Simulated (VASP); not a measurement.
# YSc (P-6m2) in VASP: single point with r2SCAN

Aim: the single point of YSc with r2SCAN.

Program: VASP 6.6.1. These are calculated values, not measurements. Logs are shortened: lines on timing, memory, paths and dates and some standing lists are left out, and cuts for length are marked.

## 1. The crystal as given

The structure is hexagonal, space group P-6m2 (No. 187). The conventional cell has a = 3.520 Å, b = 3.520 Å, c = 5.404 Å, α = 90.00°, β = 90.00°, γ = 120.00°. Around Y (site symmetry -6m2) lie 6 Sc at 3.38 Å and 6 Y at 3.52 Å. Around Sc (site symmetry -6m2) lie 6 Y at 3.38 Å and 6 Sc at 3.52 Å.

The cell comes from a database or a generator and needn't be the stable form of this composition.

## 2. Single point, r2SCAN

POSCAR

```
YSc
1.0
    3.5201658294      0.0000000000      0.0000000000
   -1.7600829147      3.0485530338      0.0000000000
    0.0000000000      0.0000000000      5.4041162200
Y Sc
1 1
Direct
    0.0000000000      0.0000000000      0.0000000000
    0.3333333333      0.6666666667      0.5000000000
```

INCAR.step1

```
SYSTEM = YSc
PREC = Accurate ; ENCUT = 520
ISMEAR = 0 ; SIGMA = 0.15
LREAL = .FALSE. ; LASPH = .TRUE.
NELM = 100 ; NBANDS = 18
GGA = PE ; ALGO = Normal
EDIFF = 1E-4 ; LWAVE = .TRUE.
LCHARG = .FALSE.
```

INCAR.step2

```
SYSTEM = YSc
PREC = Accurate ; ENCUT = 520
EDIFF = 1E-6 ; ISMEAR = 0
SIGMA = 0.15 ; LREAL = .FALSE.
LASPH = .TRUE. ; NELM = 100
ALGO = Normal ; ISIF = 2
LWAVE = .FALSE. ; LCHARG = .FALSE.
METAGGA = R2SCAN ; LMIXTAU = .TRUE.
NBANDS = 18 ; ISTART = 1
```

KPOINTS

```
regular mesh
0
G
  15 15 10
  0 0 0
```

Potentials or basis: VASP PAW PBE potentials, release 64 (Y_sv, Sc_sv).

Run with:

```bash
$ cat potpaw_PBE.64/Y_sv/POTCAR potpaw_PBE.64/Sc_sv/POTCAR > POTCAR
$ cp INCAR.step1 INCAR
$ mpirun -np 1 vasp_std > vasp.out
$ cp INCAR.step2 INCAR
$ mpirun -np 1 vasp_std > vasp.out
```

OUTCAR:

```text
SYSTEM = YSc
   PREC = Accurate
   ENCUT = 520
   EDIFF = 1E-6
   ISMEAR = 0
   LREAL = .FALSE.
   LASPH = .TRUE.
   NELM = 100
   ISIF = 2
   METAGGA = R2SCAN
   ISTART = 1

 ion  position               nearest neighbor table
   1  0.000  0.000  0.000-   2 3.38   2 3.38   2 3.38   2 3.38   2 3.38   2 3.38
   2  0.333  0.667  0.500-   1 3.38   1 3.38   1 3.38   1 3.38   1 3.38   1 3.38

  LATTYP: Found a hexagonal cell.
 ALAT       =     3.5201658294
 C/A-ratio  =     1.5351879661

  Lattice vectors:

 A1 = (   3.5201658294,   0.0000000000,   0.0000000000)
 A2 = (  -1.7600829147,   3.0485530338,   0.0000000000)
 A3 = (   0.0000000000,   0.0000000000,   5.4041162200)

Analysis of symmetry for initial positions (statically):
=====================================================================
 Subroutine PRICEL returns:
 Original cell was already a primitive cell.

 Routine SETGRP: Setting up the symmetry group for a
 hexagonal supercell.

 Subroutine GETGRP returns: Found 12 space group operations
 (whereof 12 operations were pure point group operations)
 out of a pool of 24 trial point group operations.

The static configuration has the point symmetry D_3h.

Analysis of symmetry for dynamics (positions and initial velocities):
=====================================================================
 Subroutine PRICEL returns:
 Original cell was already a primitive cell.

 Routine SETGRP: Setting up the symmetry group for a
 hexagonal supercell.

 Subroutine GETGRP returns: Found 12 space group operations
 (whereof 12 operations were pure point group operations)
 out of a pool of 24 trial point group operations.

The dynamic configuration has the point symmetry D_3h.

 Subroutine INISYM returns: Found 12 space group operations
 (whereof 12 operations are pure point group operations),
 and found     1 'primitive' translations

----------------------------------------------------------------------------------------

                                     Primitive cell

  volume of cell :      57.9938

  direct lattice vectors                    reciprocal lattice vectors
     3.520165829  0.000000000  0.000000000     0.284077526  0.164012236  0.000000000
    -1.760082915  3.048553034  0.000000000     0.000000000  0.328024472  0.000000000
     0.000000000  0.000000000  5.404116220     0.000000000  0.000000000  0.185044133

  length of vectors
     3.520165829  3.520165829  5.404116220     0.328024472  0.328024472  0.185044133

  position of ions in fractional coordinates (direct lattice)
     0.000000000  0.000000000  0.000000000
     0.333333333  0.666666667  0.500000000

  ion indices of the primitive-cell ions
   primitive index   ion index
                 1           1
                 2           2

----------------------------------------------------------------------------------------

 KPOINTS: regular mesh

Automatic generation of k-mesh.
 Grid dimensions read from file:
 generate k-points for:   15   15   10

 Generating k-lattice:

  Cartesian coordinates                     Fractional coordinates (reciprocal lattice)
     0.018938502  0.010934149  0.000000000     0.066666667  0.000000000  0.000000000
     0.000000000  0.021868298  0.000000000     0.000000000  0.066666667  0.000000000
     0.000000000  0.000000000  0.018504413     0.000000000  0.000000000  0.100000000

  Length of vectors
     0.021868298  0.021868298  0.018504413

  Shift w.r.t. Gamma in fractional coordinates (k-lattice)
     0.000000000  0.000000000  0.000000000

 Subroutine IBZKPT returns following result:
 ===========================================

 Found    162 irreducible k-points:

 Following reciprocal coordinates:
            Coordinates               Weight
  0.000000  0.000000  0.000000      1.000000
  0.066667  0.000000  0.000000      6.000000
  0.133333 -0.000000  0.000000      6.000000
  0.200000  0.000000  0.000000      6.000000
  0.266667 -0.000000  0.000000      6.000000
  0.333333  0.000000  0.000000      6.000000
[... 16 lines left out ...]
  0.333333  0.200000  0.000000     12.000000
  0.400000  0.200000  0.000000      6.000000
 [... further k-points ...]
   k-points           NKPTS =    162   k-points in BZ     NKDIM =    162   number of bands    NBANDS=     18
   number of dos      NEDOS =    301   number of ions     NIONS =      2
   total plane-waves  NPLWV =  31360
   dimension x,y,z NGX =    28 NGY =   28 NGZ =   40
   dimension x,y,z NGXF=    56 NGYF=   56 NGZF=   80
   ions per type =               1   1
   NGX,Y,Z   is equivalent  to a cutoff of  13.22, 13.22, 12.31 a.u.
   NGXF,Y,Z  is equivalent  to a cutoff of  26.45, 26.45, 24.61 a.u.
 SYSTEM =  YSc
   PREC   = accura    normal or accurate (medium, high low for compatibility)
   ISTART =      1    job   : 0-new  1-cont  2-samecut
   ICHARG =      0    charge: 1-file 2-atom 10-const
   ISPIN  =      1    spin polarized calculation?
   LNONCOLLINEAR =      F non collinear calculations
   LSORBIT =      F    spin-orbit coupling
   LASPH  =      T    aspherical Exc in radial PAW
   ENCUT  =  520.0 eV  38.22 Ry    6.18 a.u.   6.55  6.55 10.05*2*pi/ulx,y,z
   NELM   =    100;   NELMIN=  2; NELMDL=  0     # of ELM steps
   EDIFF  = 0.1E-05   stopping-criterion for ELM
   LREAL  =      F    real-space projection
   EDIFFG = 0.1E-04   stopping-criterion for IOM
   NSW    =      0    number of steps for IOM
   IBRION =     -1    ionic relax: 0-MD 1-quasi-New 2-CG
   NFREE  =      0    steps in history (QN), initial steepest desc. (CG)
   ISIF   =      2    stress and relaxation
   ISYM   =      2    0-nonsym 1-usesym 2-fastsym
   POTIM  = 0.5000    time-step for ionic-motion
   TEBEG  =    0.0;   TEEND  =   0.0 temperature during run
   PSTRESS=    0.0 pullay stress
   NELECT =      22.0000    total number of electrons
   NUPDOWN=      -1.0000    fix difference up-down
   EMIN   =  10.00;   EMAX   =-10.00  energy-range for DOS
   EFERMI =   0.00;   METHOD = LEGACY
   ISMEAR =     0;   SIGMA  =   0.15  broadening in eV -4-tet -1-fermi 0-gaus
   EFERMI_NEDOS =   21; number of points for ismear=-14 and -15
   IALGO  =     38    algorithm
   IMIX   =      4    mixing-type and parameters
     AMIX     =   0.40;   BMIX     =  1.00
     AMIX_MAG =   1.60;   BMIX_MAG =  1.00
  volume/ion in A,a.u.               =      29.00       195.68
  Fermi-wavevector in a.u.,A,eV,Ry     =   1.185101  2.239515 19.108884  1.404463
  Thomas-Fermi vector in A             =   2.321301
   LORBIT       =      0    0 simple, 1 ext, 2 COOP (PROOUT), +10 PAW based schemes
   METAGGA = R2SCAN    functional components
   LHFCALC =     F    Hartree Fock is set to
   AEXX    =    0.0000 exact exchange contribution
   IVDW    =     0    specifies the selected vdW correction
   LEPSILON=     F    determine dielectric tensor
   LRPA    =     F    only Hartree local field effects (RPA)
 non-spin polarized calculation
 Gauss-broadening in eV      SIGMA  =   0.15
  energy-cutoff  :      520.00
  volume of cell :       57.99
 maximum number of plane-waves:      1610
 NGX is ok and might be reduce to    28
   NGX = 13   NGY = 13   NGZ = 21

 number of electron      22.0000002 magnetization

 Free energy of the ion-electron system (eV)
  ---------------------------------------------------
  ext. energy  EPLUGINS =         0.00000000
  ---------------------------------------------------
  free energy    TOTEN  =       -31.53784146 eV

  energy without entropy =      -31.49477904  energy(sigma->0) =      -31.51631025

 E-fermi :   3.2762     XC(G=0): -10.2656

 val. band max:        3.2734324001   @ k =   0.2667   0.2000   0.3000
 cond. band min:       3.2812090163   @ k =   0.2667   0.2000   0.4000
 fundamental gap:      0.0077766163
 Fermi energy:         3.2762090661

 k-point     1 :       0.0000    0.0000    0.0000
  band No.  band energies     occupation
      1     -48.5507      2.00000
      2     -40.6274      2.00000
      3     -26.2320      2.00000
      4     -26.1043      2.00000
      5     -26.1043      2.00000
      6     -20.0048      2.00000
[... 10 lines left out ...]
     17       5.8556      0.00000
     18       5.8556      0.00000

 k-point     2 :       0.0667    0.0000    0.0000
  band No.  band energies     occupation
      1     -48.5501      2.00000
      2     -40.6248      2.00000
      3     -26.2308      2.00000
      4     -26.1108      2.00000
      5     -26.1059      2.00000
      6     -20.0017      2.00000
[... 10 lines left out ...]
     17       5.8268      0.00000
     18       5.9476      0.00000

 k-point     3 :       0.1333   -0.0000    0.0000
  band No.  band energies     occupation
      1     -48.5481      2.00000
      2     -40.6176      2.00000
      3     -26.2275      2.00000
      4     -26.1290      2.00000
      5     -26.1102      2.00000
      6     -19.9928      2.00000
[... 10 lines left out ...]
     17       5.9209      0.00000
     18       6.2221      0.00000

 k-point     4 :       0.2000    0.0000    0.0000
  band No.  band energies     occupation
      1     -48.5453      2.00000
      2     -40.6070      2.00000
      3     -26.2226      2.00000
      4     -26.1557      2.00000
      5     -26.1166      2.00000
      6     -19.9796      2.00000
[... 375 lines left out ...]
      4     -26.2064      2.00000
      5     -26.1590      2.00000
      6     -20.1432      2.00000
[... 10 lines left out ...]
     17       6.8887      0.00000
     18       8.0141      0.00000

 k-point    23 :       0.3333    0.2000    0.0000
  band No.  band energies     occupation
      1     -48.5344      2.00000
      2     -40.5656      2.00000
      3     -26.2313      2.00000
      4     -26.2037      2.00000
      5     -26.1684      2.00000
      6     -20.1739      2.00000
[... 10 lines left out ...]
     17       7.1809      0.00000
     18       7.9678      0.00000

 k-point    24 :       0.4000    0.2000    0.0000
  band No.  band energies     occupation
      1     -48.5338      2.00000
      2     -40.5636      2.00000
      3     -26.2342      2.00000
      4     -26.2028      2.00000
      5     -26.1718      2.00000
      6     -20.1842      2.00000
[... 10 lines left out ...]
     17       7.3072      0.00000
     18       7.9525      0.00000

 [... further k-points ...]

------------------------ aborting loop because EDIFF is reached ----------------------------------------

  FORCE on cell =-STRESS in cart. coord.  units (eV):
  Direction    XX          YY          ZZ          XY          YZ          ZX
  --------------------------------------------------------------------------------------
  -------------------------------------------------------------------------------------
  Total        0.0419647      0.0419647      0.2323787      0.0000000      0.0000000      0.0000000
  in kB        1.1593471      1.1593471      6.4198572      0.0000000      0.0000000      0.0000000
  external PRESSURE =       2.9128505 kB  Pullay stress =       0.0000000 kB

 VOLUME and BASIS-vectors are now :
 -----------------------------------------------------------------------------
  energy-cutoff  :      520.00
  volume of cell :       57.99
      direct lattice vectors                 reciprocal lattice vectors
     3.520165829  0.000000000  0.000000000     0.284077526  0.164012236  0.000000000
    -1.760082915  3.048553034  0.000000000     0.000000000  0.328024472  0.000000000
     0.000000000  0.000000000  5.404116220     0.000000000  0.000000000  0.185044133

 POSITION                                       TOTAL-FORCE (eV/Angst)
 -----------------------------------------------------------------------------------
      0.00000      0.00000      0.00000         0.000000      0.000000      0.000000
     -0.00000      2.03237      2.70206        -0.000000      0.000000      0.000000
 -----------------------------------------------------------------------------------
    total drift:                                0.000000     -0.000000     -0.000000

  FREE ENERGIE OF THE ION-ELECTRON SYSTEM (eV)
  ---------------------------------------------------
  free  energy   TOTEN  =       -31.5378414623 eV

  energy  without entropy=      -31.4947790395  energy(sigma->0) =      -31.51631025
```

Run time: 10 min. Hardware: 1 thread of AMD EPYC 7R13 (Zen 3), shared host; peak memory 0.32 GiB.

What came out:

| Quantity | Value |
| --- | --- |
| Free energy | -31.5378 eV |
| Pressure | 0.3 GPa |
| Band gap on the k mesh | none (metal or under the smearing width) |

Levels at points of the mesh, in eV from the Fermi level:
```
           k point  band 8  band 9  band 10  band 11  band 12  band 13  band 14  band 15
(0.00, 0.00, 0.00)  -22.98   -5.16    -1.77     0.75     1.69     1.69     2.15     2.41
(0.00, 0.00, 0.50)  -22.98   -3.58    -3.55     1.00     1.23     1.56     1.56     1.75
```

Caveat: the PAW data sets were made with another functional, which shifts forces and pressure a little.
